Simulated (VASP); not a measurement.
# EuInPt4 (F-43m) in VASP: single point with PBEsol

Aim: the single point of EuInPt4 with PBEsol.

Program: VASP 6.6.1. These are calculated values, not measurements. Logs are shortened: lines on timing, memory, paths and dates and some standing lists are left out, and cuts for length are marked.

### 1 The cell of the first run

The structure is cubic, space group F-43m (No. 216). Conventional cell: a = 7.579 Å, b = 7.579 Å, c = 7.579 Å, α = 90.00°, β = 90.00°, γ = 90.00°. Eu (site symmetry -43m) has 12 Pt at 3.14 Å and 4 In at 3.28 Å within 4.1 Å. In (site symmetry -43m) has 12 Pt at 3.14 Å and 4 Eu at 3.28 Å within 4.1 Å. Pt (site symmetry 3m) has 6 Pt at 2.67 to 2.69 Å and 3 In at 3.14 Å and 3 Eu at 3.14 Å within 3.5 Å.

### 2 Single point, PBEsol, collinear spin, ferromagnetic start

The input, INCAR:

```
ALGO = Normal
EDIFF = 1E-6
ENCUT = 600
GGA = PS
GGA_COMPAT = F
ISIF = 2
ISMEAR = 0
ISPIN = 2
LASPH = T
LCHARG = T
LELF = T
LMAXMIX = 6
LORBIT = 11
LREAL = F
LVHAR = T
LWAVE = F
MAGMOM = 7.22 0 0 0 0 0
NBANDS = 48
NELM = 200
PREC = Accurate
SIGMA = 0.05
```

The input, KPOINTS:

```
k-points
0
Gamma
  8 8 8
```

The input, POSCAR:

```
EuInPt4
1.0
    0.0000000000      3.7896591397      3.7896591397
    3.7896591397      0.0000000000      3.7896591397
    3.7896591397      3.7896591397      0.0000000000
Eu In Pt
1 1 4
Direct
    0.5000000000      0.5000000000      0.5000000000
    0.7500000000      0.7500000000      0.7500000000
    0.1245021607      0.6264935179      0.1245021607
    0.6264935179      0.1245021607      0.1245021607
    0.1245021607      0.1245021607      0.6264935179
    0.1245021607      0.1245021607      0.1245021607
```

Potentials or basis: VASP PAW PBE potentials, release 64 (Eu, In_d, Pt).

On the command line:

```
$ cat potpaw_PBE.64/Eu/POTCAR potpaw_PBE.64/In_d/POTCAR potpaw_PBE.64/Pt/POTCAR > POTCAR
$ mpirun -np 1 vasp_std > vasp.out
```

OUTCAR:

```text
EDIFF = 1E-6
   ENCUT = 600
   GGA = PS
   ISIF = 2
   ISMEAR = 0
   ISPIN = 2
   LASPH = T
   LORBIT = 11
   LREAL = F
   NELM = 200
   PREC = Accurate

 ion  position               nearest neighbor table
   1  0.500  0.500  0.500-   3 3.14   5 3.14   4 3.14   5 3.14   3 3.14   4 3.14   6 3.14   6 3.14
                             6 3.14   3 3.14   4 3.14   5 3.14   2 3.28   2 3.28   2 3.28   2 3.28
   2  0.750  0.750  0.750-   3 3.14   4 3.14   5 3.14   6 3.14   6 3.14   6 3.14   5 3.14   4 3.14
                             5 3.14   3 3.14   4 3.14   3 3.14   1 3.28   1 3.28   1 3.28   1 3.28
   3  0.125  0.626  0.125-   4 2.67   5 2.67   6 2.67   4 2.69   5 2.69   6 2.69   2 3.14   2 3.14
                             2 3.14   1 3.14   1 3.14   1 3.14
   4  0.626  0.125  0.125-   3 2.67   5 2.67   6 2.67   3 2.69   5 2.69   6 2.69   2 3.14   2 3.14
                             2 3.14   1 3.14   1 3.14   1 3.14
   5  0.125  0.125  0.626-   3 2.67   4 2.67   6 2.67   3 2.69   4 2.69   6 2.69   2 3.14   2 3.14
                             2 3.14   1 3.14   1 3.14   1 3.14
   6  0.125  0.125  0.125-   3 2.67   4 2.67   5 2.67   4 2.69   3 2.69   5 2.69   2 3.14   2 3.14
                             2 3.14   1 3.14   1 3.14   1 3.14

  LATTYP: Found a face centered cubic cell.
 ALAT       =     7.5793182794

  Lattice vectors:

 A1 = (   0.0000000000,   3.7896591397,   3.7896591397)
 A2 = (   3.7896591397,   0.0000000000,   3.7896591397)
 A3 = (   3.7896591397,   3.7896591397,   0.0000000000)

Analysis of symmetry for initial positions (statically):
=====================================================================
 Subroutine PRICEL returns:
 Original cell was already a primitive cell.

 Routine SETGRP: Setting up the symmetry group for a
 face centered cubic supercell.

 Subroutine GETGRP returns: Found 24 space group operations
 (whereof 24 operations were pure point group operations)
 out of a pool of 48 trial point group operations.

The static configuration has the point symmetry T_d .

Analysis of symmetry for dynamics (positions and initial velocities):
=====================================================================
 Subroutine PRICEL returns:
 Original cell was already a primitive cell.

 Routine SETGRP: Setting up the symmetry group for a
 face centered cubic supercell.

 Subroutine GETGRP returns: Found 24 space group operations
 (whereof 24 operations were pure point group operations)
 out of a pool of 48 trial point group operations.

[... 162 lines left out ...]

 Free energy of the ion-electron system (eV)
  ---------------------------------------------------
  ext. energy  EPLUGINS =         0.00000000
  ---------------------------------------------------
  free energy    TOTEN  =       -46.93097580 eV

  energy without entropy =      -46.92640916  energy(sigma->0) =      -46.92869248

 E-fermi :   8.8842     XC(G=0): -12.5300

 val. band max:        8.8816796850   @ k =   0.2500   0.1250   0.0000
 cond. band min:       8.8887341839   @ k =   0.3750   0.1250   0.0000
 fundamental gap:      0.0070544989
 Fermi energy:         8.8841582592

 spin component 1

 k-point     1 :       0.0000    0.0000    0.0000
  band No.  band energies     occupation
      1     -32.0684      1.00000
      2     -10.8627      1.00000
      3     -10.8627      1.00000
      4     -10.8627      1.00000
      5      -5.6685      1.00000
      6      -5.6685      1.00000
[... 1189 lines left out ...]
     46      12.8606      0.00000
     47      14.6816      0.00000

 [... further k-points ...]

 spin component 2

 k-point     1 :       0.0000    0.0000    0.0000
  band No.  band energies     occupation
      1     -29.1204      1.00000
      2      -8.7769      1.00000
      3      -8.7769      1.00000
      4      -8.7769      1.00000
      5      -5.6665      1.00000
      6      -5.6665      1.00000
[... 1189 lines left out ...]
     46      13.6305      0.00000
     47      15.2979      0.00000

 [... further k-points ...]

 [bands above 47 left out]

------------------------ aborting loop because EDIFF is reached ----------------------------------------

  FORCE on cell =-STRESS in cart. coord.  units (eV):
  Direction    XX          YY          ZZ          XY          YZ          ZX
  --------------------------------------------------------------------------------------
  -------------------------------------------------------------------------------------
  Total       -0.1013309     -0.1013309     -0.1013309     -0.0000000     -0.0000000      0.0000000
  in kB       -1.4914958     -1.4914958     -1.4914958     -0.0000000     -0.0000000      0.0000000
  external PRESSURE =      -1.4914958 kB  Pullay stress =       0.0000000 kB

 VOLUME and BASIS-vectors are now :
 -----------------------------------------------------------------------------
  energy-cutoff  :      600.00
  volume of cell :      108.85
      direct lattice vectors                 reciprocal lattice vectors
     0.000000000  3.789659140  3.789659140    -0.131937987  0.131937987  0.131937987
     3.789659140  0.000000000  3.789659140     0.131937987 -0.131937987  0.131937987
     3.789659140  3.789659140  0.000000000     0.131937987  0.131937987 -0.131937987

 POSITION                                       TOTAL-FORCE (eV/Angst)
 -----------------------------------------------------------------------------------
      3.78966      3.78966      3.78966        -0.000000     -0.000000      0.000000
      5.68449      5.68449      5.68449        -0.000000     -0.000000      0.000000
      2.84602      0.94364      2.84602        -0.000404      0.000404     -0.000404
      0.94364      2.84602      2.84602         0.000404     -0.000404     -0.000404
      2.84602      2.84602      0.94364        -0.000404     -0.000404      0.000404
      0.94364      0.94364      0.94364         0.000404      0.000404      0.000404
 -----------------------------------------------------------------------------------
    total drift:                               -0.000000     -0.000000     -0.000000

  FREE ENERGIE OF THE ION-ELECTRON SYSTEM (eV)
  ---------------------------------------------------
  free  energy   TOTEN  =       -46.9309758037 eV

  energy  without entropy=      -46.9264091582  energy(sigma->0) =      -46.92869248

 total charge

# of ion       s       p       d       f       tot
--------------------------------------------------
    1        2.041   5.714   0.478   6.487  14.720
    2        0.900   0.529   9.885   0.000  11.314
    3        0.710   0.572   8.095   0.000   9.377
    4        0.710   0.572   8.095   0.000   9.377
    5        0.710   0.572   8.095   0.000   9.377
    6        0.710   0.572   8.095   0.000   9.377
--------------------------------------------------
tot          5.780   8.532  42.744   6.487  63.542

 magnetization (x)

# of ion       s       p       d       f       tot
--------------------------------------------------
    1       -0.007  -0.090   0.080   6.415   6.398
    2       -0.018   0.022   0.002   0.000   0.005
    3       -0.006   0.003  -0.027   0.000  -0.030
    4       -0.006   0.003  -0.027   0.000  -0.030
    5       -0.006   0.003  -0.027   0.000  -0.030
    6       -0.006   0.003  -0.027   0.000  -0.030
--------------------------------------------------
tot         -0.049  -0.056  -0.028   6.415   6.283
```

OSZICAR:

```text
N       E                     dE             d eps       ncg     rms          rms(c)
DAV:   1     0.641774074979E+03    0.64177E+03   -0.31935E+04  8336   0.589E+03
DAV:   2     0.599521532391E+02   -0.58182E+03   -0.53136E+03  8376   0.892E+02
DAV:   3    -0.374905821289E+02   -0.97443E+02   -0.90369E+02  8168   0.207E+02
DAV:   4    -0.459907851950E+02   -0.85002E+01   -0.84080E+01  9520   0.558E+01
[... 22 lines left out ...]
DAV:  27    -0.469310182356E+02   -0.70949E-04   -0.33647E-04 10192   0.200E-01    0.295E-01
DAV:  28    -0.469310087517E+02    0.94839E-05   -0.21829E-05  8824   0.309E-02    0.281E-01
DAV:  29    -0.469309734814E+02    0.35270E-04   -0.11665E-04  6720   0.168E-01    0.633E-02
DAV:  30    -0.469309753165E+02   -0.18351E-05   -0.51765E-06  7240   0.197E-02    0.320E-02
DAV:  31    -0.469309758037E+02   -0.48724E-06   -0.10923E-06  4848   0.958E-03
   1 F= -.46930976E+02 E0= -.46928692E+02  d E =-.456665E-02  mag=     6.6110
```

stdout:

```text
POSCAR found type information on POSCAR EuInPt
 POSCAR found :  3 types and       6 ions
 scaLAPACK will be used
 -----------------------------------------------------------------------------
|                                                                             |
|                                                                             |
|     You enforced a specific xc type in the INCAR file but a different       |
|     I HOPE YOU KNOW WHAT YOU ARE DOING!                                     |
|                                                                             |
 -----------------------------------------------------------------------------

 LDA part: xc-table for (Slater+PW92), standard interpolation
 POSCAR, INCAR and KPOINTS ok, starting setup
 FFT: planning ... GRIDC
 FFT: planning ... GRID_SOFT
 FFT: planning ... GRID
 WAVECAR not read
 entering main loop
```

Run time: 12 min. Hardware: 1 thread of Intel Xeon 6975P-C (Granite Rapids), shared host; peak memory 0.63 GiB.

Results:

```yaml
Free_energy: -46.9310 eV
Pressure: -0.1 GPa
Net_moment: 6.61 μB per cell
Site_moments: Eu +6.40; In +0.01; Pt -0.03 μB
Valence_electrons_inside_the_program's_atomic_spheres: Eu 14.72; In 11.31; Pt 9.38
```

Caveat: the PAW data sets were made with another functional, which shifts forces and pressure a little; spin-orbit coupling is left out, which moves the levels of the heavy elements; semilocal functionals describe open f shells poorly, which spoils levels, moments and volumes.
